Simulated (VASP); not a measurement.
# K2AgBiBr6 (Fm-3m) in VASP: single point with PBEsol

Aim: the single point of K2AgBiBr6 with PBEsol.

All numbers are computed with VASP 6.6.1; they aren't measurements. Logs are shortened: lines on timing, memory, paths and dates and some standing lists are left out, and cuts for length are marked.

## (1) The cell of the first run

Symmetry: Fm-3m, No. 225, cubic system. Conventional cell: a = 11.120 Å, b = 11.120 Å, c = 11.120 Å, α = 90.00°, β = 90.00°, γ = 90.00°. Within 5.2 Å of K (site symmetry -43m) lie 12 Br at 3.93 Å and 4 Ag at 4.82 Å and 4 Bi at 4.82 Å. Ag (site symmetry m-3m) has 6 Br at 2.73 Å within 3.6 Å. Bi (site symmetry m-3m) has 6 Br at 2.83 Å within 3.7 Å. Within 3.6 Å of Br (site symmetry 4mm) lie 1 Ag at 2.73 Å and 1 Bi at 2.83 Å.

## (2) Single point, PBEsol

File INCAR:

```
SYSTEM = K2AgBiBr6
PREC     = Accurate       ! precision mode
ENCUT    = 520            ! plane-wave cutoff, eV
EDIFF    = 1E-7           ! SCF threshold, eV
ISMEAR   = 0              ! smearing method
SIGMA    = 0.05           ! smearing width, eV
LREAL    = .FALSE.        ! projectors in reciprocal space
LASPH    = .TRUE.         ! aspherical terms in the spheres
NELM     = 100            ! most SCF steps
ALGO     = Normal         ! electronic algorithm
ISIF     = 2              ! what is computed and relaxed
LWAVE    = .FALSE.        ! write WAVECAR
LCHARG   = .TRUE.         ! write CHGCAR
GGA      = PS             ! functional
LELF     = .TRUE.         ! ELF
LVHAR    = .TRUE.       
NBANDS   = 54             ! bands
```

File KPOINTS:

```
Automatic mesh
0
G
  4 4 4
  0 0 0
```

File POSCAR:

```
K2AgBiBr6
1.0
    0.0000000000      5.5601383941      5.5601383941
    5.5601383941      0.0000000000      5.5601383941
    5.5601383941      5.5601383941      0.0000000000
K Ag Bi Br
2 1 1 6
Direct
    0.7500000000      0.7500000000      0.7500000000
    0.2500000000      0.2500000000      0.2500000000
    0.5000000000      0.5000000000      0.5000000000
    0.0000000000      0.0000000000      0.0000000000
    0.7456311814      0.2543688186      0.2543688186
    0.2543688186      0.2543688186      0.7456311814
    0.2543688186      0.7456311814      0.7456311814
    0.2543688186      0.7456311814      0.2543688186
    0.7456311814      0.2543688186      0.7456311814
    0.7456311814      0.7456311814      0.2543688186
```

Potentials or basis: VASP PAW PBE potentials, release 64 (K_sv, Ag, Bi_d, Br).

Command:

```console
> cat potpaw_PBE.64/K_sv/POTCAR potpaw_PBE.64/Ag/POTCAR potpaw_PBE.64/Bi_d/POTCAR potpaw_PBE.64/Br/POTCAR > POTCAR
> mpirun -np 1 vasp_std > vasp.out
```

OUTCAR:

```text
SYSTEM = K2AgBiBr6
   PREC = Accurate
   ENCUT = 520
   EDIFF = 1E-7
   ISMEAR = 0
   LREAL = .FALSE.
   LASPH = .TRUE.
   NELM = 100
   ISIF = 2
   GGA = PS

 ion  position               nearest neighbor table
   1  0.750  0.750  0.750-
   2  0.250  0.250  0.250-
   3  0.500  0.500  0.500-   5 2.73   6 2.73   7 2.73   8 2.73   9 2.73  10 2.73
   4  0.000  0.000  0.000-   5 2.83   6 2.83   7 2.83   8 2.83   9 2.83  10 2.83
   5  0.746  0.254  0.254-   3 2.73   4 2.83
   6  0.254  0.254  0.746-   3 2.73   4 2.83
   7  0.254  0.746  0.746-   3 2.73   4 2.83
   8  0.254  0.746  0.254-   3 2.73   4 2.83
   9  0.746  0.254  0.746-   3 2.73   4 2.83
  10  0.746  0.746  0.254-   3 2.73   4 2.83

  LATTYP: Found a face centered cubic cell.
 ALAT       =    11.1202767882

  Lattice vectors:

 A1 = (   0.0000000000,   5.5601383941,   5.5601383941)
 A2 = (   5.5601383941,   0.0000000000,   5.5601383941)
 A3 = (   5.5601383941,   5.5601383941,   0.0000000000)

Analysis of symmetry for initial positions (statically):
=====================================================================
 Subroutine PRICEL returns:
 Original cell was already a primitive cell.

 Routine SETGRP: Setting up the symmetry group for a
 face centered cubic supercell.

 Subroutine GETGRP returns: Found 48 space group operations
 (whereof 48 operations were pure point group operations)
 out of a pool of 48 trial point group operations.

The static configuration has the point symmetry O_h .

Analysis of symmetry for dynamics (positions and initial velocities):
=====================================================================
 Subroutine PRICEL returns:
 Original cell was already a primitive cell.

 Routine SETGRP: Setting up the symmetry group for a
 face centered cubic supercell.

 Subroutine GETGRP returns: Found 48 space group operations
 (whereof 48 operations were pure point group operations)
 out of a pool of 48 trial point group operations.

The dynamic configuration has the point symmetry O_h .

 Subroutine INISYM returns: Found 48 space group operations
 (whereof 48 operations are pure point group operations),
 and found     1 'primitive' translations

----------------------------------------------------------------------------------------

                                     Primitive cell

  volume of cell :     343.7849

  direct lattice vectors                    reciprocal lattice vectors
     0.000000000  5.560138394  5.560138394    -0.089925819  0.089925819  0.089925819
     5.560138394  0.000000000  5.560138394     0.089925819 -0.089925819  0.089925819
     5.560138394  5.560138394  0.000000000     0.089925819  0.089925819 -0.089925819

  length of vectors
     7.863223126  7.863223126  7.863223126     0.155756088  0.155756088  0.155756088

  position of ions in fractional coordinates (direct lattice)
     0.750000000  0.750000000  0.750000000
     0.250000000  0.250000000  0.250000000
     0.500000000  0.500000000  0.500000000
     0.000000000  0.000000000  0.000000000
     0.745631181  0.254368819  0.254368819
     0.254368819  0.254368819  0.745631181
     0.254368819  0.745631181  0.745631181
     0.254368819  0.745631181  0.254368819
     0.745631181  0.254368819  0.745631181
     0.745631181  0.745631181  0.254368819

  ion indices of the primitive-cell ions
   primitive index   ion index
                 1           1
                 2           2
                 3           3
                 4           4
                 5           5
                 6           6
                 7           7
                 8           8
                 9           9
                10          10

----------------------------------------------------------------------------------------

 KPOINTS: Automatic mesh

Automatic generation of k-mesh.
 Grid dimensions read from file:
 generate k-points for:    4    4    4

 Generating k-lattice:

  Cartesian coordinates                     Fractional coordinates (reciprocal lattice)
    -0.022481455  0.022481455  0.022481455     0.250000000  0.000000000  0.000000000
     0.022481455 -0.022481455  0.022481455     0.000000000  0.250000000  0.000000000
     0.022481455  0.022481455 -0.022481455     0.000000000  0.000000000  0.250000000

  Length of vectors
     0.038939022  0.038939022  0.038939022

  Shift w.r.t. Gamma in fractional coordinates (k-lattice)
     0.000000000  0.000000000  0.000000000

 Subroutine IBZKPT returns following result:
 ===========================================

 Found      8 irreducible k-points:

 Following reciprocal coordinates:
            Coordinates               Weight
  0.000000  0.000000  0.000000      1.000000
  0.250000  0.000000  0.000000      8.000000
  0.500000  0.000000  0.000000      4.000000
  0.250000  0.250000  0.000000      6.000000
  0.500000  0.250000  0.000000     24.000000
 -0.250000  0.250000  0.000000     12.000000
  0.500000  0.500000  0.000000      3.000000
 -0.250000  0.500000  0.250000      6.000000
   k-points           NKPTS =      8   k-points in BZ     NKDIM =      8   number of bands    NBANDS=     54
   number of dos      NEDOS =    301   number of ions     NIONS =     10
   total plane-waves  NPLWV = 216000
   dimension x,y,z NGX =    60 NGY =   60 NGZ =   60
   dimension x,y,z NGXF=   120 NGYF=  120 NGZF=  120
   ions per type =               2   1   1   6
   NGX,Y,Z   is equivalent  to a cutoff of  12.69, 12.69, 12.69 a.u.
   NGXF,Y,Z  is equivalent  to a cutoff of  25.37, 25.37, 25.37 a.u.
 SYSTEM =  K2AgBiBr6
   PREC   = accura    normal or accurate (medium, high low for compatibility)
   ISTART =      0    job   : 0-new  1-cont  2-samecut
   ICHARG =      2    charge: 1-file 2-atom 10-const
   ISPIN  =      1    spin polarized calculation?
   LNONCOLLINEAR =      F non collinear calculations
   LSORBIT =      F    spin-orbit coupling
   LASPH  =      T    aspherical Exc in radial PAW
   ENCUT  =  520.0 eV  38.22 Ry    6.18 a.u.  14.62 14.62 14.62*2*pi/ulx,y,z
   NELM   =    100;   NELMIN=  2; NELMDL= -5     # of ELM steps
   EDIFF  = 0.1E-06   stopping-criterion for ELM
   LREAL  =      F    real-space projection
   EDIFFG = 0.1E-05   stopping-criterion for IOM
   NSW    =      0    number of steps for IOM
   IBRION =     -1    ionic relax: 0-MD 1-quasi-New 2-CG
   NFREE  =      0    steps in history (QN), initial steepest desc. (CG)
   ISIF   =      2    stress and relaxation
   ISYM   =      2    0-nonsym 1-usesym 2-fastsym
   POTIM  = 0.5000    time-step for ionic-motion
   TEBEG  =    0.0;   TEEND  =   0.0 temperature during run
   PSTRESS=    0.0 pullay stress
   NELECT =      86.0000    total number of electrons
   NUPDOWN=      -1.0000    fix difference up-down
   EMIN   =  10.00;   EMAX   =-10.00  energy-range for DOS
   EFERMI =   0.00;   METHOD = LEGACY
   ISMEAR =     0;   SIGMA  =   0.05  broadening in eV -4-tet -1-fermi 0-gaus
   EFERMI_NEDOS =   21; number of points for ismear=-14 and -15
   IALGO  =     38    algorithm
   IMIX   =      4    mixing-type and parameters
     AMIX     =   0.40;   BMIX     =  1.00
     AMIX_MAG =   1.60;   BMIX_MAG =  1.00
  volume/ion in A,a.u.               =      34.38       232.00
  Fermi-wavevector in a.u.,A,eV,Ry     =   1.031523  1.949295 14.477126  1.064039
  Thomas-Fermi vector in A             =   2.165675
   LORBIT       =      0    0 simple, 1 ext, 2 COOP (PROOUT), +10 PAW based schemes
   GGA     = PS    functional components
   LHFCALC =     F    Hartree Fock is set to
   AEXX    =    0.0000 exact exchange contribution
   IVDW    =     0    specifies the selected vdW correction
   LEPSILON=     F    determine dielectric tensor
   LRPA    =     F    only Hartree local field effects (RPA)
 non-spin polarized calculation
 Gauss-broadening in eV      SIGMA  =   0.05
  energy-cutoff  :      520.00
  volume of cell :      343.78
 maximum number of plane-waves:      9308
 NGX is ok and might be reduce to    60
   NGX = 29   NGY = 29   NGZ = 29

 number of electron      86.0000009 magnetization

 Free energy of the ion-electron system (eV)
  ---------------------------------------------------
  ext. energy  EPLUGINS =         0.00000000
  ---------------------------------------------------
  free energy    TOTEN  =       -31.20173168 eV

  energy without entropy =      -31.20173168  energy(sigma->0) =      -31.20173168

 E-fermi :   1.3404     XC(G=0):  -8.0102

 val. band max:        1.1056290957   @ k =   0.5000   0.5000   0.0000
 cond. band min:       2.1761322706   @ k =   0.5000   0.0000   0.0000
 fundamental gap:      1.0705031749
 Fermi energy:         1.3403537851

 k-point     1 :       0.0000    0.0000    0.0000
  band No.  band energies     occupation
      1     -28.9379      2.00000
      2     -28.9376      2.00000
      3     -22.0377      2.00000
      4     -22.0377      2.00000
      5     -21.9965      2.00000
      6     -21.9965      2.00000
[... 46 lines left out ...]
     53       6.7723      0.00000
     54       6.7723      0.00000

 k-point     2 :       0.2500    0.0000    0.0000
  band No.  band energies     occupation
      1     -28.9379      2.00000
      2     -28.9377      2.00000
      3     -22.0377      2.00000
      4     -22.0377      2.00000
      5     -21.9965      2.00000
      6     -21.9965      2.00000
[... 46 lines left out ...]
     53       7.0307      0.00000
     54       7.0317      0.00000

 k-point     3 :       0.5000    0.0000    0.0000
  band No.  band energies     occupation
      1     -28.9378      2.00000
      2     -28.9378      2.00000
      3     -22.0377      2.00000
      4     -22.0377      2.00000
      5     -21.9965      2.00000
      6     -21.9965      2.00000
[... 46 lines left out ...]
     53       6.9792      0.00000
     54       6.9792      0.00000

 k-point     4 :       0.2500    0.2500    0.0000
  band No.  band energies     occupation
      1     -28.9379      2.00000
      2     -28.9377      2.00000
      3     -22.0377      2.00000
      4     -22.0377      2.00000
      5     -21.9965      2.00000
      6     -21.9965      2.00000
[... 46 lines left out ...]
     53       7.0802      0.00000
     54       7.0804      0.00000

 k-point     5 :       0.5000    0.2500    0.0000
  band No.  band energies     occupation
      1     -28.9378      2.00000
      2     -28.9377      2.00000
      3     -22.0377      2.00000
      4     -22.0377      2.00000
      5     -21.9965      2.00000
      6     -21.9965      2.00000
[... 46 lines left out ...]
     53       7.1512      0.00000
     54       7.2556      0.00000

 k-point     6 :      -0.2500    0.2500    0.0000
  band No.  band energies     occupation
      1     -28.9378      2.00000
      2     -28.9377      2.00000
      3     -22.0377      2.00000
      4     -22.0377      2.00000
      5     -21.9965      2.00000
      6     -21.9965      2.00000
[... 46 lines left out ...]
     53       7.1996      0.00000
     54       7.2846      0.00000

 k-point     7 :       0.5000    0.5000    0.0000
  band No.  band energies     occupation
      1     -28.9378      2.00000
      2     -28.9377      2.00000
      3     -22.0378      2.00000
      4     -22.0377      2.00000
      5     -21.9965      2.00000
      6     -21.9965      2.00000
[... 46 lines left out ...]
     53       7.3279      0.00000
     54       7.4866      0.00000

 k-point     8 :      -0.2500    0.5000    0.2500
  band No.  band energies     occupation
      1     -28.9378      2.00000
      2     -28.9378      2.00000
      3     -22.0378      2.00000
      4     -22.0377      2.00000
      5     -21.9965      2.00000
      6     -21.9965      2.00000
[... 46 lines left out ...]
     53       7.4566      0.00000
     54       7.5218      0.00000

------------------------ aborting loop because EDIFF is reached ----------------------------------------

  FORCE on cell =-STRESS in cart. coord.  units (eV):
  Direction    XX          YY          ZZ          XY          YZ          ZX
  --------------------------------------------------------------------------------------
  -------------------------------------------------------------------------------------
  Total        0.0048549      0.0048549      0.0048549     -0.0000000     -0.0000000      0.0000000
  in kB        0.0226257      0.0226257      0.0226257     -0.0000000     -0.0000000      0.0000000
  external PRESSURE =       0.0226257 kB  Pullay stress =       0.0000000 kB

 VOLUME and BASIS-vectors are now :
 -----------------------------------------------------------------------------
  energy-cutoff  :      520.00
  volume of cell :      343.78
      direct lattice vectors                 reciprocal lattice vectors
     0.000000000  5.560138394  5.560138394    -0.089925819  0.089925819  0.089925819
     5.560138394  0.000000000  5.560138394     0.089925819 -0.089925819  0.089925819
     5.560138394  5.560138394  0.000000000     0.089925819  0.089925819 -0.089925819

 POSITION                                       TOTAL-FORCE (eV/Angst)
 -----------------------------------------------------------------------------------
      8.34021      8.34021      8.34021         0.000000      0.000000     -0.000000
      2.78007      2.78007      2.78007         0.000000      0.000000      0.000000
      5.56014      5.56014      5.56014         0.000000      0.000000      0.000000
      0.00000      0.00000      0.00000         0.000000      0.000000      0.000000
      2.82865      5.56014      5.56014         0.005003      0.000000      0.000000
      5.56014      5.56014      2.82865         0.000000      0.000000      0.005003
      8.29163      5.56014      5.56014        -0.005003      0.000000      0.000000
      5.56014      2.82865      5.56014         0.000000      0.005003      0.000000
      5.56014      8.29163      5.56014         0.000000     -0.005003      0.000000
      5.56014      5.56014      8.29163         0.000000      0.000000     -0.005003
 -----------------------------------------------------------------------------------
    total drift:                                0.000000     -0.000000     -0.000000

  FREE ENERGIE OF THE ION-ELECTRON SYSTEM (eV)
  ---------------------------------------------------
  free  energy   TOTEN  =       -31.2017316788 eV

  energy  without entropy=      -31.2017316788  energy(sigma->0) =      -31.20173168
```

It took 6.8 min on 1 thread of Oxide Virtual Turin-like, shared host; peak memory 0.54 GiB.

What came out:

```yaml
Free_energy: -31.2017 eV
Pressure: 0.0 GPa
Largest_force: 0.005 eV/Å
Band_gap_on_the_k_mesh: 1.07 eV, indirect (least direct gap 2.34 eV)
```

Forces in eV/Å, atoms in the order of the input:
```
K    0.000  0.000  0.000
K    0.000  0.000  0.000
Ag   0.000  0.000  0.000
Bi   0.000  0.000  0.000
Br   0.005  0.000  0.000
Br   0.000  0.000  0.005
Br  -0.005  0.000  0.000
Br   0.000  0.005  0.000
Br   0.000 -0.005  0.000
Br   0.000  0.000 -0.005
```

Levels at points of the mesh, in eV from the valence-band top:
```tsv
k point	band 40	band 41	band 42	band 43	band 44	band 45	band 46	band 47
(0.00, 0.00, 0.00)	-1.31	-1.31	-0.65	-0.65	2.05	2.05	2.05	2.75
(0.50, 0.00, 0.00)	-1.65	-1.61	-1.34	-1.34	1.07	3.55	3.55	4.22
(0.50, 0.50, 0.00)	-1.71	-1.32	-0.66	0.00	2.57	2.57	2.93	4.45
```

Caveat: the PAW data sets were made with another functional, which shifts forces and pressure a little; spin-orbit coupling is left out, which moves the levels of the heavy elements. A k mesh can miss the band edges.
